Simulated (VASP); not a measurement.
# LuBi in VASP: single point with LDA

Aim: the single point of LuBi with LDA.

All numbers are computed with VASP 6.6.1; they aren't measurements. Logs are shortened: lines on timing, memory, paths and dates and some standing lists are left out, and cuts for length are marked.

**1. The cell of the first run**

The cell holds a slab with vacuum, 8 atoms: a = 4.387 Å, b = 4.387 Å, c = 42.412 Å, α = 90.00°, β = 90.00°, γ = 90.00°.

**2. Single point, LDA**

File INCAR:

```
PREC     = Accurate       # precision mode
ENCUT    = 520            # plane-wave cutoff, eV
EDIFF    = 1E-6           # SCF threshold, eV
ISMEAR   = 0              # smearing method
SIGMA    = 0.1            # smearing width, eV
LREAL    = False          # projectors in reciprocal space
LASPH    = True           # aspherical terms in the spheres
NELM     = 120            # most SCF steps
ALGO     = Normal         # electronic algorithm
ISIF     = 2              # what is computed and relaxed
LWAVE    = False          # write WAVECAR
LCHARG   = False          # write CHGCAR
LDIPOL   = True         
IDIPOL   = 3            
DIPOL    = 0.5 0.5 0.251
GGA      = CA             # functional
NBANDS   = 90             # bands
GGA_COMPAT= False        
NELMDL   = -8
```

File KPOINTS:

```
regular mesh
0
Gamma
  4 4 1
```

File POSCAR:

```
LuBi
1.0
    4.3868437873      0.0000000000      0.0000000000
    0.0000000000      4.3868437873      0.0000000000
    0.0000000000      0.0000000000     42.4118019400
Lu Bi
4 4
Direct
    0.5000000000      0.5000000000      0.1483846884
    1.0000000000      0.0000000000      0.2140783798
    0.5000000000      0.5000000000      0.2882794544
    1.0000000000      0.0000000000      0.3539731459
    0.0000000000      0.0000000000      0.1414754300
    0.5000000000      0.5000000000      0.2174182029
    1.0000000000      0.0000000000      0.2849396314
    0.5000000000      0.5000000000      0.3608824042
```

Potentials or basis: VASP PAW PBE potentials, release 64 (Lu, Bi_d).

Started as:

```sh
$ cat potpaw_PBE.64/Lu/POTCAR potpaw_PBE.64/Bi_d/POTCAR > POTCAR
$ mpirun -np 1 vasp_std > vasp.out
```

OUTCAR:

```text
PREC = Accurate
   ENCUT = 520
   EDIFF = 1E-6
   ISMEAR = 0
   LREAL = False
   LASPH = True
   NELM = 120
   ISIF = 2
   GGA = CA
   NELMDL = -8

 ion  position               nearest neighbor table
   1  0.500  0.500  0.148-   6 2.93   5 3.12   5 3.12   5 3.12   5 3.12
   2  0.000  0.000  0.214-   7 3.01   5 3.08   6 3.11   6 3.11   6 3.11   6 3.11
   3  0.500  0.500  0.288-   6 3.01   8 3.08   7 3.11   7 3.11   7 3.11   7 3.11
   4  0.000  0.000  0.354-   7 2.93   8 3.12   8 3.12   8 3.12   8 3.12
   5  0.000  0.000  0.141-   2 3.08   1 3.12   1 3.12   1 3.12   1 3.12
   6  0.500  0.500  0.217-   1 2.93   3 3.01   2 3.11   2 3.11   2 3.11   2 3.11
   7  0.000  0.000  0.285-   4 2.93   2 3.01   3 3.11   3 3.11   3 3.11   3 3.11
   8  0.500  0.500  0.361-   3 3.08   4 3.12   4 3.12   4 3.12   4 3.12

  LATTYP: Found a simple tetragonal cell.
 ALAT       =     4.3868437873
 C/A-ratio  =     9.6679535439

  Lattice vectors:

 A1 = (   4.3868437873,   0.0000000000,   0.0000000000)
 A2 = (   0.0000000000,   4.3868437873,   0.0000000000)
 A3 = (   0.0000000000,   0.0000000000,  42.4118019400)

Analysis of symmetry for initial positions (statically):
=====================================================================
 Subroutine PRICEL returns:
 Original cell was already a primitive cell.

 Routine SETGRP: Setting up the symmetry group for a
 simple tetragonal supercell.

 Subroutine GETGRP returns: Found 16 space group operations
 (whereof  8 operations were pure point group operations)
 out of a pool of 16 trial point group operations.

The static configuration has the point symmetry C_4v.
 The point group associated with its full space group is D_4h.

Analysis of symmetry for dynamics (positions and initial velocities):
=====================================================================
 Subroutine PRICEL returns:
 Original cell was already a primitive cell.

 Routine SETGRP: Setting up the symmetry group for a
 simple tetragonal supercell.

 Subroutine GETGRP returns: Found 16 space group operations
 (whereof  8 operations were pure point group operations)
 out of a pool of 16 trial point group operations.

The dynamic configuration has the point symmetry C_4v.
 The point group associated with its full space group is D_4h.

 Subroutine INISYM returns: Found 16 space group operations
 (whereof  8 operations are pure point group operations),
 and found     1 'primitive' translations

----------------------------------------------------------------------------------------

                                     Primitive cell

  volume of cell :     816.1896

  direct lattice vectors                    reciprocal lattice vectors
     4.386843787  0.000000000  0.000000000     0.227954322  0.000000000  0.000000000
     0.000000000  4.386843787  0.000000000     0.000000000  0.227954322  0.000000000
     0.000000000  0.000000000 42.411801940     0.000000000  0.000000000  0.023578343

  length of vectors
     4.386843787  4.386843787 42.411801940     0.227954322  0.227954322  0.023578343

  position of ions in fractional coordinates (direct lattice)
     0.500000000  0.500000000  0.148384688
     0.000000000  0.000000000  0.214078380
     0.500000000  0.500000000  0.288279454
     0.000000000  0.000000000  0.353973146
     0.000000000  0.000000000  0.141475430
     0.500000000  0.500000000  0.217418203
     0.000000000  0.000000000  0.284939631
     0.500000000  0.500000000  0.360882404

  ion indices of the primitive-cell ions
   primitive index   ion index
                 1           1
                 2           2
                 3           3
                 4           4
                 5           5
                 6           6
                 7           7
                 8           8

----------------------------------------------------------------------------------------

 KPOINTS: regular mesh

Automatic generation of k-mesh.
 Grid dimensions read from file:
 generate k-points for:    4    4    1

 Generating k-lattice:

  Cartesian coordinates                     Fractional coordinates (reciprocal lattice)
     0.056988580  0.000000000  0.000000000     0.250000000  0.000000000  0.000000000
     0.000000000  0.056988580  0.000000000     0.000000000  0.250000000  0.000000000
     0.000000000  0.000000000  0.023578343     0.000000000  0.000000000  1.000000000

  Length of vectors
     0.056988580  0.056988580  0.023578343

  Shift w.r.t. Gamma in fractional coordinates (k-lattice)
     0.000000000  0.000000000  0.000000000

 Subroutine IBZKPT returns following result:
 ===========================================

 Found      6 irreducible k-points:

 Following reciprocal coordinates:
            Coordinates               Weight
  0.000000  0.000000  0.000000      1.000000
  0.250000  0.000000  0.000000      4.000000
  0.500000  0.000000  0.000000      2.000000
  0.250000  0.250000  0.000000      4.000000
  0.500000  0.250000  0.000000      4.000000
  0.500000  0.500000  0.000000      1.000000
   k-points           NKPTS =      6   k-points in BZ     NKDIM =      6   number of bands    NBANDS=     90
   number of dos      NEDOS =    301   number of ions     NIONS =      8
   total plane-waves  NPLWV = 414720
   dimension x,y,z NGX =    36 NGY =   36 NGZ =  320
   dimension x,y,z NGXF=    72 NGYF=   72 NGZF=  640
   ions per type =               4   4
   NGX,Y,Z   is equivalent  to a cutoff of  13.64, 13.64, 12.54 a.u.
   NGXF,Y,Z  is equivalent  to a cutoff of  27.29, 27.29, 25.09 a.u.
 SYSTEM =  unknown system
   PREC   = accura    normal or accurate (medium, high low for compatibility)
   ISTART =      0    job   : 0-new  1-cont  2-samecut
   ICHARG =      2    charge: 1-file 2-atom 10-const
   ISPIN  =      1    spin polarized calculation?
   LNONCOLLINEAR =      F non collinear calculations
   LSORBIT =      F    spin-orbit coupling
   LASPH  =      T    aspherical Exc in radial PAW
   ENCUT  =  520.0 eV  38.22 Ry    6.18 a.u.   8.16  8.16 78.86*2*pi/ulx,y,z
   NELM   =    120;   NELMIN=  2; NELMDL= -8     # of ELM steps
   EDIFF  = 0.1E-05   stopping-criterion for ELM
   LREAL  =      F    real-space projection
   EDIFFG = 0.1E-04   stopping-criterion for IOM
   NSW    =      0    number of steps for IOM
   IBRION =     -1    ionic relax: 0-MD 1-quasi-New 2-CG
   NFREE  =      0    steps in history (QN), initial steepest desc. (CG)
   ISIF   =      2    stress and relaxation
   ISYM   =      2    0-nonsym 1-usesym 2-fastsym
   POTIM  = 0.5000    time-step for ionic-motion
   TEBEG  =    0.0;   TEEND  =   0.0 temperature during run
   PSTRESS=    0.0 pullay stress
   NELECT =     160.0000    total number of electrons
   NUPDOWN=      -1.0000    fix difference up-down
   EMIN   =  10.00;   EMAX   =-10.00  energy-range for DOS
   EFERMI =   0.00;   METHOD = LEGACY
   ISMEAR =     0;   SIGMA  =   0.10  broadening in eV -4-tet -1-fermi 0-gaus
   EFERMI_NEDOS =   21; number of points for ismear=-14 and -15
   IALGO  =     38    algorithm
   IMIX   =      4    mixing-type and parameters
     AMIX     =   0.40;   BMIX     =  1.00
     AMIX_MAG =   1.60;   BMIX_MAG =  1.00
  volume/ion in A,a.u.               =     102.02       688.49
  Fermi-wavevector in a.u.,A,eV,Ry     =   0.951009  1.797146 12.305347  0.904417
  Thomas-Fermi vector in A             =   2.079439
   LORBIT       =      0    0 simple, 1 ext, 2 COOP (PROOUT), +10 PAW based schemes
   GGA     = CA    functional components
   LHFCALC =     F    Hartree Fock is set to
   AEXX    =    0.0000 exact exchange contribution
   IVDW    =     0    specifies the selected vdW correction
   LEPSILON=     F    determine dielectric tensor
   LRPA    =     F    only Hartree local field effects (RPA)
 non-spin polarized calculation
 Gauss-broadening in eV      SIGMA  =   0.10
  energy-cutoff  :      520.00
  volume of cell :      816.19
 maximum number of plane-waves:     22104
 NGX is ok and might be reduce to    36
   NGX = 17   NGY = 17   NGZ =157

 dipolmoment           0.000000      0.000000     -0.000003 electrons x Angstroem

 number of electron     160.0000010 magnetization

 dipolmoment           0.000000      0.000000      0.000005 electrons x Angstroem

 Free energy of the ion-electron system (eV)
  ---------------------------------------------------
  ext. energy  EPLUGINS =         0.00000000
  ---------------------------------------------------
  free energy    TOTEN  =       -43.66581112 eV

  energy without entropy =      -43.64917561  energy(sigma->0) =      -43.65749337

 E-fermi :  -1.6044     XC(G=0):  -3.4670

 val. band max:       -1.6053346138   @ k =   0.0000   0.0000   0.0000
 cond. band min:      -1.1946853377   @ k =   0.0000   0.0000   0.0000
 fundamental gap:      0.4106492761
 Fermi energy:        -1.6043808144

 k-point     1 :       0.0000    0.0000    0.0000
  band No.  band energies     occupation
      1     -58.2604      2.00000
      2     -58.2603      2.00000
      3     -58.0383      2.00000
      4     -58.0378      2.00000
      5     -29.2130      2.00000
      6     -29.2120      2.00000
[... 82 lines left out ...]
     89       0.3631      0.00000
     90       0.4103      0.00000

 k-point     2 :       0.2500    0.0000    0.0000
  band No.  band energies     occupation
      1     -58.2602      2.00000
      2     -58.2602      2.00000
      3     -58.0380      2.00000
      4     -58.0377      2.00000
      5     -29.2121      2.00000
      6     -29.2113      2.00000
[... 82 lines left out ...]
     89       0.7033      0.00000
     90       1.1821      0.00000

 k-point     3 :       0.5000    0.0000    0.0000
  band No.  band energies     occupation
      1     -58.2601      2.00000
      2     -58.2600      2.00000
      3     -58.0377      2.00000
      4     -58.0377      2.00000
      5     -29.2110      2.00000
      6     -29.2109      2.00000
[... 82 lines left out ...]
     89       1.1852      0.00000
     90       1.1916      0.00000

 k-point     4 :       0.2500    0.2500    0.0000
  band No.  band energies     occupation
      1     -58.2601      2.00000
      2     -58.2600      2.00000
      3     -58.0378      2.00000
      4     -58.0376      2.00000
      5     -29.2110      2.00000
      6     -29.2104      2.00000
[... 82 lines left out ...]
     89       0.9570      0.00000
     90       1.0511      0.00000

 k-point     5 :       0.5000    0.2500    0.0000
  band No.  band energies     occupation
      1     -58.2600      2.00000
      2     -58.2599      2.00000
      3     -58.0376      2.00000
      4     -58.0376      2.00000
      5     -29.2097      2.00000
      6     -29.2097      2.00000
[... 82 lines left out ...]
     89       1.4185      0.00000
     90       1.4447      0.00000

 k-point     6 :       0.5000    0.5000    0.0000
  band No.  band energies     occupation
      1     -58.2599      2.00000
      2     -58.2598      2.00000
      3     -58.0375      2.00000
      4     -58.0375      2.00000
      5     -29.2085      2.00000
      6     -29.2085      2.00000
[... 82 lines left out ...]
     89       1.1111      0.00000
     90       1.1112      0.00000

------------------------ aborting loop because EDIFF is reached ----------------------------------------

 vacuum level on the upper side and lower side of the slab       (xc-potential included)        -0.082        -0.083

  FORCE on cell =-STRESS in cart. coord.  units (eV):
  Direction    XX          YY          ZZ          XY          YZ          ZX
  --------------------------------------------------------------------------------------
  -------------------------------------------------------------------------------------
  Total       -7.6792327     -7.6792327      0.3077145      0.0000000      0.0000000     -0.0000000
  in kB      -15.0743068    -15.0743068      0.6040424      0.0000000      0.0000000     -0.0000000
  external PRESSURE =      -9.8481904 kB  Pullay stress =       0.0000000 kB

 VOLUME and BASIS-vectors are now :
 -----------------------------------------------------------------------------
  energy-cutoff  :      520.00
  volume of cell :      816.19
      direct lattice vectors                 reciprocal lattice vectors
     4.386843787  0.000000000  0.000000000     0.227954322  0.000000000  0.000000000
     0.000000000  4.386843787  0.000000000     0.000000000  0.227954322  0.000000000
     0.000000000  0.000000000 42.411801940     0.000000000  0.000000000  0.023578343

 POSITION                                       TOTAL-FORCE (eV/Angst)
 -----------------------------------------------------------------------------------
      2.19342      2.19342      6.29326         0.000000     -0.000000     -0.027432
      0.00000      0.00000      9.07945         0.000000      0.000000     -0.015435
      2.19342      2.19342     12.22645        -0.000000      0.000000      0.015435
      0.00000      0.00000     15.01264         0.000000      0.000000      0.027432
      0.00000      0.00000      6.00023         0.000000      0.000000     -0.018015
      2.19342      2.19342      9.22110         0.000000      0.000000      0.004061
      0.00000      0.00000     12.08480         0.000000     -0.000000     -0.004061
      2.19342      2.19342     15.30567         0.000000     -0.000000      0.018015
 -----------------------------------------------------------------------------------
    total drift:                                0.000000      0.000000      0.000798

  FREE ENERGIE OF THE ION-ELECTRON SYSTEM (eV)
  ---------------------------------------------------
  free  energy   TOTEN  =       -43.6658111243 eV

  energy  without entropy=      -43.6491756142  energy(sigma->0) =      -43.65749337

 vacuum level on the upper side and lower side of the slab         2.602         2.601
```

Wall time 19 min (1 thread of AMD EPYC 7R43 (Zen 3), shared host); peak memory 0.69 GiB.

What came out:

| Quantity | Value |
| --- | --- |
| Free energy | -43.6658 eV |
| Largest force | 0.027 eV/Å |
| Band gap on the k mesh | zero (bands 80 and 81 overlap by 0.01 eV) |

Forces on the atoms (eV/Å):
```
Lu   0.000  0.000 -0.027
Lu   0.000  0.000 -0.015
Lu   0.000  0.000  0.015
Lu   0.000  0.000  0.027
Bi   0.000  0.000 -0.018
Bi   0.000  0.000  0.004
Bi   0.000  0.000 -0.004
Bi   0.000  0.000  0.018
```

Caveat: the PAW data sets were made with another functional, which shifts forces and pressure a little; spin-orbit coupling is left out, which moves the levels of the heavy elements.

The gap in the log of VASP goes by the Fermi energy; the results here count the filled bands.